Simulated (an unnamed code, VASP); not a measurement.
# TaN: VASP beside the unnamed code, part 2 of 2

One calculation is typed for both programs; each brings its own data sets. How far apart do they land? The cell is taken from a series of runs on this material, whose earlier steps may have relaxed, scaled, displaced or heated it; both programs get it as it stands.

VASP 6.6.1 and the unnamed code.

So far: The starting structure; VASP: zone-centre phonons, LDA.

### 2. VASP: zone-centre phonons, LDA (continued)

Level of this step: LDA; plane waves and PAW (N, Ta_pv) (VASP).

Numbers of over 12 decimals in the logs are rounded to 6 here.

From OUTCAR (step 2):

```text
ion  position               nearest neighbor table
   1  0.395  0.000  0.000-   6 2.00   4 2.11   4 2.11   5 2.11   5 2.11
   2  0.605  0.605  0.000-   6 2.00   5 2.11   5 2.11   4 2.11   4 2.11
   3  0.000  0.395  0.000-   6 2.00   5 2.11   5 2.11   4 2.11   4 2.11
   4  0.333  0.667  0.500-   1 2.11   1 2.11   3 2.11   3 2.11   2 2.11   2 2.11   5 2.93   5 2.93
                             5 2.93   6 3.26   6 3.26   6 3.26   6 3.26   6 3.26   6 3.26
   5  0.667  0.333  0.500-   3 2.11   3 2.11   1 2.11   1 2.11   2 2.11   2 2.11   4 2.93   4 2.93
                             4 2.93   6 3.26   6 3.26   6 3.26   6 3.26   6 3.26   6 3.26
   6  0.000  0.000  0.000-   2 2.00   3 2.00   1 2.00   4 3.26   5 3.26   4 3.26   5 3.26   4 3.26
                             4 3.26   5 3.26   5 3.26   5 3.26   5 3.26   4 3.26   4 3.26

  LATTYP: Found a hexagonal cell.
 ALAT       =     5.0728264795
 C/A-ratio  =     0.5604493086

 Subroutine GETGRP returns: Found 12 space group operations
 (whereof 12 operations were pure point group operations)

The static configuration has the point symmetry D_3h.

 Found     84 irreducible k-points:

   k-points           NKPTS =     84   k-points in BZ     NKDIM =     84   number of bands    NBANDS=     30

   dimension x,y,z NGX =    42 NGY =   42 NGZ =   24
   dimension x,y,z NGXF=    84 NGYF=   84 NGZF=   48

   ENCUT  =  600.0 eV  44.10 Ry    6.64 a.u.  10.13 10.13  5.68*2*pi/ulx,y,z

   NELECT =      48.0000    total number of electrons

 k-points in reciprocal lattice and weights: Automatic mesh
   0.00000000  0.00000000  0.00000000       0.001
   0.11111111 -0.00000000  0.00000000       0.006
   0.22222222 -0.00000000  0.00000000       0.006
   0.33333333 -0.00000000  0.00000000       0.006
   0.44444444 -0.00000000  0.00000000       0.006
   0.11111111  0.11111111  0.00000000       0.006
   0.22222222  0.11111111  0.00000000       0.012
   0.33333333  0.11111111  0.00000000       0.012
   0.44444444  0.11111111  0.00000000       0.006
[...]
-----------------------------------------------------------------------------------
    total drift:                               -0.000000     -0.000000     -0.000000

 Eigenvectors and eigenvalues of the dynamical matrix
 ----------------------------------------------------

   1 f  =   23.297123 THz   146.380141 2PiTHz  777.108375 cm-1    96.349116 meV
             X         Y         Z           dx          dy          dz
      2.004945  0.000000  0.000000    -0.000000    0.577350   -0.000000
      1.533941  2.656863  0.000000     0.500000   -0.288675   -0.000000
     -1.002473  1.736334  0.000000    -0.500000   -0.288675    0.000000
     -0.000000  2.928798  1.421531    -0.000000   -0.000000   -0.000000
      2.536413  1.464399  1.421531    -0.000000    0.000000    0.000000
      0.000000  0.000000  0.000000     0.000000   -0.000000   -0.000000

   2 f  =   21.155927 THz   132.926610 2PiTHz  705.685766 cm-1    87.493845 meV
             X         Y         Z           dx          dy          dz
      2.004945  0.000000  0.000000    -0.669394   -0.129010    0.000000
      1.533941  2.656863  0.000000     0.226864   -0.182109    0.000000
     -1.002473  1.736334  0.000000    -0.175280    0.620623   -0.000000
     -0.000000  2.928798  1.421531    -0.009282   -0.031657    0.000000
      2.536413  1.464399  1.421531     0.019798    0.026389   -0.000000
      0.000000  0.000000  0.000000     0.161340   -0.080826    0.000000

   3 f  =   21.155927 THz   132.926610 2PiTHz  705.685766 cm-1    87.493845 meV
             X         Y         Z           dx          dy          dz
      2.004945  0.000000  0.000000     0.335346   -0.257521    0.000000
      1.533941  2.656863  0.000000     0.388445    0.638738    0.000000
     -1.002473  1.736334  0.000000    -0.414287    0.236593   -0.000000
     -0.000000  2.928798  1.421531    -0.031657    0.009282   -0.000000
      2.536413  1.464399  1.421531     0.026389   -0.019798    0.000000
      0.000000  0.000000  0.000000    -0.080826   -0.161340    0.000000

   4 f  =   20.100263 THz   126.293677 2PiTHz  670.472601 cm-1    83.127970 meV
             X         Y         Z           dx          dy          dz
      2.004945  0.000000  0.000000    -0.239588    0.333218   -0.000000
      1.533941  2.656863  0.000000    -0.651091    0.357604    0.000000
     -1.002473  1.736334  0.000000    -0.466458   -0.010961    0.000000
     -0.000000  2.928798  1.421531     0.150401   -0.044560    0.000000
      2.536413  1.464399  1.421531     0.125746   -0.093777    0.000000
      0.000000  0.000000  0.000000     0.101344   -0.050769    0.000000

   5 f  =   20.100263 THz   126.293677 2PiTHz  670.472601 cm-1    83.127970 meV
             X         Y         Z           dx          dy          dz
      2.004945  0.000000  0.000000    -0.120022   -0.665170   -0.000000
      1.533941  2.656863  0.000000    -0.095637   -0.253667    0.000000
     -1.002473  1.736334  0.000000    -0.464202   -0.438300    0.000000
     -0.000000  2.928798  1.421531     0.044560    0.150401    0.000000
      2.536413  1.464399  1.421531     0.093777    0.125746   -0.000000
      0.000000  0.000000  0.000000     0.050769    0.101344   -0.000000

   6 f  =   19.920148 THz   125.161980 2PiTHz  664.464609 cm-1    82.383075 meV
             X         Y         Z           dx          dy          dz
      2.004945  0.000000  0.000000     0.577350    0.000000    0.000000
      1.533941  2.656863  0.000000    -0.288675   -0.500000   -0.000000
     -1.002473  1.736334  0.000000    -0.288675    0.500000    0.000000
     -0.000000  2.928798  1.421531    -0.000000   -0.000000   -0.000000
      2.536413  1.464399  1.421531    -0.000000   -0.000000   -0.000000
      0.000000  0.000000  0.000000    -0.000000   -0.000000    0.000000

   7 f  =   19.770050 THz   124.218886 2PiTHz  659.457875 cm-1    81.762319 meV
             X         Y         Z           dx          dy          dz
      2.004945  0.000000  0.000000    -0.000000    0.000000    0.553334
      1.533941  2.656863  0.000000    -0.000000    0.000000    0.553334
     -1.002473  1.736334  0.000000     0.000000    0.000000    0.553334
     -0.000000  2.928798  1.421531     0.000000   -0.000000   -0.195562
      2.536413  1.464399  1.421531    -0.000000   -0.000000   -0.195562
      0.000000  0.000000  0.000000    -0.000000    0.000000   -0.070533

   8 f  =   19.203333 THz   120.658102 2PiTHz  640.554252 cm-1    79.418570 meV
             X         Y         Z           dx          dy          dz
      2.004945  0.000000  0.000000     0.000000   -0.000000   -0.518730
      1.533941  2.656863  0.000000     0.000000    0.000000   -0.286703
     -1.002473  1.736334  0.000000     0.000000    0.000000    0.805432
     -0.000000  2.928798  1.421531    -0.000000   -0.000000   -0.000000
      2.536413  1.464399  1.421531     0.000000   -0.000000   -0.000000
      0.000000  0.000000  0.000000    -0.000000   -0.000000   -0.000000

   9 f  =   19.203333 THz   120.658102 2PiTHz  640.554252 cm-1    79.418570 meV
             X         Y         Z           dx          dy          dz
      2.004945  0.000000  0.000000    -0.000000   -0.000000    0.630544
      1.533941  2.656863  0.000000    -0.000000    0.000000   -0.764505
     -1.002473  1.736334  0.000000    -0.000000   -0.000000    0.133961
     -0.000000  2.928798  1.421531     0.000000    0.000000   -0.000000
      2.536413  1.464399  1.421531     0.000000   -0.000000    0.000000
      0.000000  0.000000  0.000000    -0.000000    0.000000   -0.000000

  10 f  =    7.535447 THz    47.346610 2PiTHz  251.355454 cm-1    31.164090 meV
             X         Y         Z           dx          dy          dz
      2.004945  0.000000  0.000000     0.001998   -0.025520    0.000000
      1.533941  2.656863  0.000000     0.003691    0.003012   -0.000000
     -1.002473  1.736334  0.000000    -0.021865   -0.009788   -0.000000
     -0.000000  2.928798  1.421531     0.657022   -0.234785    0.000000
      2.536413  1.464399  1.421531    -0.581504    0.385557   -0.000000
      0.000000  0.000000  0.000000    -0.071015   -0.141782   -0.000000

  11 f  =    7.535447 THz    47.346610 2PiTHz  251.355454 cm-1    31.164090 meV
             X         Y         Z           dx          dy          dz
      2.004945  0.000000  0.000000     0.003989    0.012782    0.000000
      1.533941  2.656863  0.000000    -0.024543    0.014475   -0.000000
     -1.002473  1.736334  0.000000    -0.011743   -0.011081    0.000000
     -0.000000  2.928798  1.421531    -0.234785   -0.657022   -0.000000
      2.536413  1.464399  1.421531     0.385557    0.581504    0.000000
      0.000000  0.000000  0.000000    -0.141782    0.071015    0.000000

  12 f  =    6.323792 THz    39.733554 2PiTHz  210.938981 cm-1    26.153089 meV
             X         Y         Z           dx          dy          dz
      2.004945  0.000000  0.000000    -0.000000   -0.000000    0.000000
      1.533941  2.656863  0.000000     0.000000    0.000000   -0.000000
     -1.002473  1.736334  0.000000    -0.000000    0.000000    0.000000
     -0.000000  2.928798  1.421531     0.000000   -0.000000    0.707107
      2.536413  1.464399  1.421531     0.000000   -0.000000   -0.707107
      0.000000  0.000000  0.000000    -0.000000    0.000000    0.000000

  13 f  =    6.075026 THz    38.170517 2PiTHz  202.641069 cm-1    25.124279 meV
             X         Y         Z           dx          dy          dz
      2.004945  0.000000  0.000000    -0.090936   -0.033148   -0.000000
      1.533941  2.656863  0.000000     0.060964   -0.042133   -0.000000
     -1.002473  1.736334  0.000000    -0.007204    0.093909    0.000000
     -0.000000  2.928798  1.421531     0.418240   -0.057454   -0.000000
      2.536413  1.464399  1.421531     0.296387   -0.300633    0.000000
      0.000000  0.000000  0.000000    -0.703865    0.352694    0.000000
    [... 43 further lines ...]
      2.536413  1.464399  1.421531     0.224723    0.508702   -0.000000
      0.000000  0.000000  0.000000     0.224879    0.508974   -0.000000

 ELASTIC MODULI CONTR FROM IONIC RELAXATION (kBar)
 Direction    XX          YY          ZZ          XY          YZ          ZX
 --------------------------------------------------------------------------------
 XX        -724.3814    288.2875     97.6196      0.0000     -0.0000     -0.0000
 YY         288.2875   -724.3814     97.6196      0.0000     -0.0000      0.0000
 ZZ          97.6196     97.6196    -43.7043     -0.0000      0.0000     -0.0000
 XY           0.0000      0.0000     -0.0000   -506.3372      0.0000      0.0000
 YZ          -0.0000     -0.0000      0.0000      0.0000    -62.6171      0.0000
 ZX          -0.0000      0.0000     -0.0000      0.0000      0.0000    -52.8301
 --------------------------------------------------------------------------------
```

### 3. The unnamed code: zone-centre phonons, LDA

The unnamed code runs on its PAW soft_1 files.

The same cell, functional (in two slightly different forms), mesh and smearing now go to the unnamed code, which takes its cutoff from its data sets.

Contents of input.yaml:

```yaml
crystal:
  lattice:
    - [5.0728264795, 0.0, 0.0]
    - [-2.5364132398, 4.3931966002, 0.0]
    - [0.0, 0.0, 2.8430620931]
  atoms:
    - { symbol: "N", position: [0.3952324181, 0.0, 0.0] }
    - { symbol: "N", position: [0.6047675819, 0.6047675819, 0.0] }
    - { symbol: "N", position: [0.0, 0.3952324181, 0.0] }
    - { symbol: Ta, position: [0.3333333333, 0.6666666667, 0.5] }
    - { symbol: Ta, position: [0.6666666667, 0.3333333333, 0.5] }
    - { symbol: Ta, position: [0.0, 0.0, 0.0] }
kpoints:
  mp_grid: { grid: [9, 9, 12] }
hamiltonian:
  xc: lda
  pseudopotentials: { kind: paw, paw: { folder: soft_1 }, xc_functional: pbe }
scf:
  occupations: { method: methfessel_paxton, width: 0.2 }
output:
  eigenvalues: true
phonons:
  method: dfpt
```

Command:

```bash
$ dft run input.yaml --threads 4 --pin off --max-ram 16384MiB --backend cpu --events-out ev --progress --plain --runs-dir out
```

Output:

```text
zone centre: on kpoints.mp_grid the ground state, and the responses unless they are solved on pairs of k-points, stand on 287 of the mesh's 972 k-points, reduced under 2 symmetry operations, with k and −k counted as one. Each operation leaves every solved displacement unchanged or reverses it
Engine: dft, aarch64-unknown-linux-gnu
Pseudopotentials: kind: paw
Pseudopotential: N, paw, valence charge 5, recommended cutoff 420 eV (normal), soft_1/N.paw
Pseudopotential: Ta, paw, valence charge 13, recommended cutoff 420 eV (normal), soft_1/Ta.paw
Functional definition: SPW92
  exchange = slater_x
  correlation = pw_c
Crystal: 6 atoms, lattice volume = 63.360 Å³
Basis set: ecut = 420 eV, 1251 PW (Γ), exchange–correlation on 72×72×40 points (8 copies of the dense FFT grid, shifted against one another)
Bands: 33, of which v1, the nominal top of the filled ones, is band 27 counted from 1 (26 counted from 0)
Symmetry: 12 space group operations
k-points: 287 of 972 (irreducible under 2 space group operations, time reversal used)
Non-local potential: N, projectors of the file, l = 0: 2, l = 1: 2, l = 2: 1
Non-local potential: Ta, projectors of the file, l = 0: 3, l = 1: 2, l = 2: 2, l = 3: 1
PAW form: soft (Blöchl's): semilocal exchange-correlation on the pseudo side does not see the compensation charge
PAW frozen core: N, regenerated for the run's functional, and the local potential with it (the file was generated under x = pbe(κ = 0.804, μ = 0.219515), c = pbe(β = 0.066725))
PAW frozen core: Ta, regenerated for the run's functional, and the local potential with it (the file was generated under x = pbe(κ = 0.804, μ = 0.219515), c = pbe(β = 0.066725))
PAW one-centre angular grid: N, 110 points (default); XC on 64 Gauss nodes
PAW one-centre angular grid: Ta, 590 points (default); XC on 64 Gauss nodes
Initial density: superposition of atomic densities (chi_scale 0.1, normalization cell, long waves kept (reshape's long-wave potential 0.01 eV rms))
Initial wavefunctions: pseudopotential atomic-orbital guess
Functional: x = slater, c = lda
SCF iter   1: F=—  HF=-30180.907163 eV  |F-HF|=—  |Δ(HF+E_count)|=         —  Δρ=7.30e-2  dr2=3.88e0  ethr=3.10e-3  ⟨swp⟩=4.8  Hψ=37144  notcnv=0
preconditioner: auto → Resta (q_TF=auto, 2.657 Å⁻¹)  ε∞=7.1  [insulator: Δε(μ)=0.135 eV  Ē_g=10.362 eV  σ=0.200 eV  W_gap=0.53  n_scr=26 (ndim 8)  ℏωp=25.6 eV  f_vac=0.000  D(μ)=0.18/eV (n_scr^D=0)  ε∞_Penn≈7.1]
SCF iter   2: F=—  HF=-30180.055640 eV  |F-HF|=—  |Δ(HF+E_count)|=   8.52e-1  S|Δr|=    0.00e0  Δρ=3.10e-2  dr2=3.00e-1  ethr=3.10e-3  ⟨swp⟩=2.0  Hψ=17276  notcnv=0  defer=346
preconditioner: auto → Kerker (q_TF=auto, 2.657 Å⁻¹)  [metal: Δε(μ)=0.108 eV  Ē_g=9.985 eV  σ=0.200 eV  W_gap=0.41  n_scr=26 (ndim 8)  ℏωp=25.6 eV  f_vac=0.000  D(μ)=0.42/eV (n_scr^D=0)]
SCF iter   3: F=—  HF=-30180.011423 eV  |F-HF|=—  |Δ(HF+E_count)|=   4.42e-2  S|Δr|=    0.00e0  Δρ=1.54e-2  dr2=8.01e-2  ethr=5.56e-4  ⟨swp⟩=1.0  Hψ=9125  notcnv=0  defer=346
SCF iter   4: F=—  HF=-30179.995733 eV  |F-HF|=—  |Δ(HF+E_count)|=   1.57e-2  S|Δr|=    0.00e0  Δρ=1.91e-3  dr2=2.30e-3  ethr=1.48e-4  ⟨swp⟩=2.5  Hψ=13604  notcnv=0  defer=346
SCF iter   5: F=—  HF=-30179.995225 eV  |F-HF|=—  |Δ(HF+E_count)|=   5.08e-4  S|Δr|=    0.00e0  Δρ=6.37e-4  dr2=2.58e-4  ethr=4.26e-6  ⟨swp⟩=2.4  Hψ=13527  notcnv=0  defer=336
SCF iter   6: F=—  HF=-30179.995155 eV  |F-HF|=—  |Δ(HF+E_count)|=   6.95e-5  S|Δr|=    0.00e0  Δρ=1.12e-4  dr2=9.60e-6  ethr=4.77e-7  ⟨swp⟩=2.0  Hψ=12906  notcnv=0  defer=336
SCF iter   7: F=—  HF=-30179.995152 eV  |F-HF|=—  |Δ(HF+E_count)|=   3.44e-6  S|Δr|=    0.00e0  Δρ=2.06e-5  dr2=2.38e-7  ethr=1.78e-8  ⟨swp⟩=2.0  Hψ=13412  notcnv=0  defer=336
SCF iter   8: F=—  HF=-30179.995156 eV  |F-HF|=—  |Δ(HF+E_count)|=   4.29e-6  S|Δr|=    0.00e0  Δρ=3.82e-6  dr2=1.03e-8  ethr=4.41e-10  ⟨swp⟩=2.0  Hψ=13219  notcnv=0  defer=336
SCF iter   9: F=—  HF=-30179.995156 eV  |F-HF|=—  |Δ(HF+E_count)|=   2.03e-9  S|Δr|=    0.00e0  Δρ=6.02e-7  dr2=2.01e-10  ethr=1.90e-11  ⟨swp⟩=2.0  Hψ=13115  notcnv=0  defer=336
SCF iter  10: F=-30179.995156 eV  HF=-30179.995156 eV  |F-HF|=0.00e0  |Δ(HF+E_count)|=  3.64e-12  S|Δr|=    0.00e0  Δρ=8.74e-8  dr2=2.32e-12  ethr=1.00e-12  ⟨swp⟩=9.3  Hψ=54619  notcnv=0
SCF 1 converged in 10 iterations: F = -30179.995156 eV  dr2 = 2.32e-12
  greatest PAW one-centre occupation: 0.999 electrons in one spin orbital (limit 2), on the Ta atom at site 4 (counted from 0), in its partial waves of l = 0
DFPT response loops at Γ: preconditioner auto → Kerker (q_TF=auto, 2.657 Å⁻¹) (partly filled bands, converged f_vac=0.000); β = 1.00, the filter's whole step (`scf.mixing.beta` (0.50) is not read by the response loops under this deck's `scf.mixing.preconditioner`; to damp them name `kerker` or `kerker_dos`, under which they read `scf.mixing.beta`, and type it under 1.00, their step now; both keys bind the ground state too); Broyden in place of MSR1
SCF converged after 10 iterations
Stability not checked: this state was not tested for a lower state beside it, because cold or Methfessel-Paxton smearing, or corrected tetrahedra, fill the levels in a way that the test cannot read (fill_not_monotonic; see scf.lower_state_search)
Free energy (F): -30179.995156 eV
Harris-Foulkes:  -30179.995156 eV  (|F-HF|=0.00e0)
Internal energy: -30179.998240 eV  (E = F + TS)
E sigma→0 (E₀):  -30179.995927 eV
Entropy (-TS):   0.003084 eV (0.514 meV/atom)
Fermi energy:    20.972112 eV
Step filling:    the computed levels leave a gap of 0.0485 eV = 0.2 smearing widths at the electron count; against every level under it full and every level over it empty, smearing changes F+E_penalty+E_count by +1.030 meV and its σ→0 estimate by +0.259 meV
--- Per-component energies (eV) ---
  E_band       = -160.667906
  E_kinetic    = 1585.887723
  E_local      = -1865.175629  (includes V_loc(G=0)·N_el)
  E_nonlocal   = 93.140837
  E_hartree    = 675.338909
  E_xc         = -1139.541073
  E_vxc        = -936.604050  (∫ρ·V_xc dr)
  E_paw        = -24532.012413  (= ΣΔE_a)
  E_vpaw       = -388.597581  (= ΣTr[D̂ρ^β])
  E_aug_tail   = 0.002972  (compensation charges beyond the density's cutoff)
  E_ewald      = -4998.656689
  E_core_change = 1.017123  (= ΣΔE_core)
  E_smearing   = 0.003084  (= −TS)
  E_closure    = -0.000000  (closes the sum)
  Σ components = -30179.995156   (vs F -30179.995156, Δ=0.00e0)
--- Band table (eV; the first three rows and the last of 287) ---
  k-point 0: bands = [... 23 lower, 16.4067, 17.4306, 18.8450, 19.8428, 19.8428, 21.4323, 21.4323, 22.9153, ... 2 higher]
  k-point 1: bands = [... 23 lower, 16.0342, 17.6591, 19.2152, 19.4685, 19.4685, 21.9135, 21.9135, 23.0238, ... 2 higher]
  k-point 2: bands = [... 23 lower, 15.3804, 18.4245, 19.0418, 19.0418, 20.0844, 22.3811, 22.3811, 23.0112, ... 2 higher]
  k-point 286: bands = [... 23 lower, 16.6496, 17.4118, 18.6562, 19.7307, 22.0845, 22.6240, 23.9308, 23.9444, ... 2 higher]
--- Phonons (Γ-DFPT): 7 representative perturbations + reference, on 287 of 972 k-points (Σ response iterations 22) ---
  k mesh reduced under 2 symmetry operations, with k and −k counted as one. Each operation leaves every solved displacement unchanged or reverses it
  ASR residual: 2.973e-5 → 0.000e0 eV/Å²; symmetrization residual: 3.762e-6 eV/Å²
  ASR residual per site (eV/Å²): 2.97e-5 2.89e-5 2.89e-5 2.72e-5 2.72e-5 2.26e-5
  Γ frequencies (cm⁻¹): 0.00 0.00 0.00 155.78 202.22 202.22 209.89 250.68 250.68 636.33 636.33 656.55 658.93 665.44 665.44 700.98 700.98 772.39
  non-analytic LO–TO correction: not included (Born effective charges unavailable; polar crystals: no LO–TO splitting at Γ)
```

Run time: 1.8 min. Hardware: 4 threads of Arm Neoverse V2, shared host; peak memory 2 GiB.

In the SCF lines HF is the Harris–Foulkes energy and dr2 the Hartree energy of the density residual, in eV; the loop may stop once dr2 is under the threshold and the program's other checks hold. Hψ counts applications of the Hamiltonian.

### 4. Side by side

Known differences besides the potentials themselves: the data sets hold 54 valence electrons in the unnamed code (on its PAW soft_1 files) and 48 in VASP; the cutoff is 420 eV in the unnamed code and 600 eV in VASP; VASP's log shows a relativistic correction to its local exchange, the unnamed code's none. Total energies have different zeros and are not compared.

Compared:

| quantity | unnamed code | VASP | difference |
| --- | --- | --- | --- |
| optical mode 1 (cm⁻¹) | 155.8 | 155.4 | +0.21 % |
| optical mode 2 to 3 (cm⁻¹) | 202.2 | 202.6 | -0.21 % |
| optical mode 4 (cm⁻¹) | 209.9 | 210.9 | -0.50 % |
| optical mode 5 to 6 (cm⁻¹) | 250.7 | 251.4 | -0.27 % |
| optical mode 7 to 8 (cm⁻¹) | 636.3 | 640.6 | -0.66 % |
| optical mode 9 (cm⁻¹) | 656.5 | 659.5 | -0.44 % |
| optical mode 10 (cm⁻¹) | 658.9 | 664.5 | -0.83 % |
| optical mode 11 to 12 (cm⁻¹) | 665.4 | 670.5 | -0.75 % |
| optical mode 13 to 14 (cm⁻¹) | 701.0 | 705.7 | -0.67 % |
| optical mode 15 (cm⁻¹) | 772.4 | 777.1 | -0.61 % |

Modes are paired by rising frequency, not by their patterns, so a pair may set unlike modes beside each other; they are those without the splitting of longitudinal modes.

### 5. Outcome

| Quantity | Value |
| --- | --- |
| r.m.s. difference of the optical zone-centre modes, each program's sorted by frequency (zone-centre phonons, LDA) | 3.6 cm⁻¹ |
| difference in optical mode 10 (zone-centre phonons, LDA) | -0.8 % |

The r.m.s. difference of the optical zone-centre modes, each program's sorted by frequency is 3.6 cm⁻¹ (zone-centre phonons, LDA). The data sets hold unlike numbers of valence electrons (54 in the unnamed code and 48 in VASP), so part of the differences may come from the potentials. Among the rows given in per cent, the largest difference of the zone-centre phonons, LDA pair is in optical mode 10, -0.8 %. How closely two codes agree says nothing of how well the functional describes the real material.

[Lines on the potential files, build, host, timing and source positions are cut from VASP's logs without a mark.]

[Logs are printed without paths, hosts, clocks, repeated set-up lines and the standing remarks that a program may print on its own settings, such as how far it seeks lower states.]

[Hosts, paths, dates, database ids (printed as entryN), source tags and the programs' standing remarks are cut or masked in the printed files.]

[VASP runs that did not converge can be left out without a line of their own.]
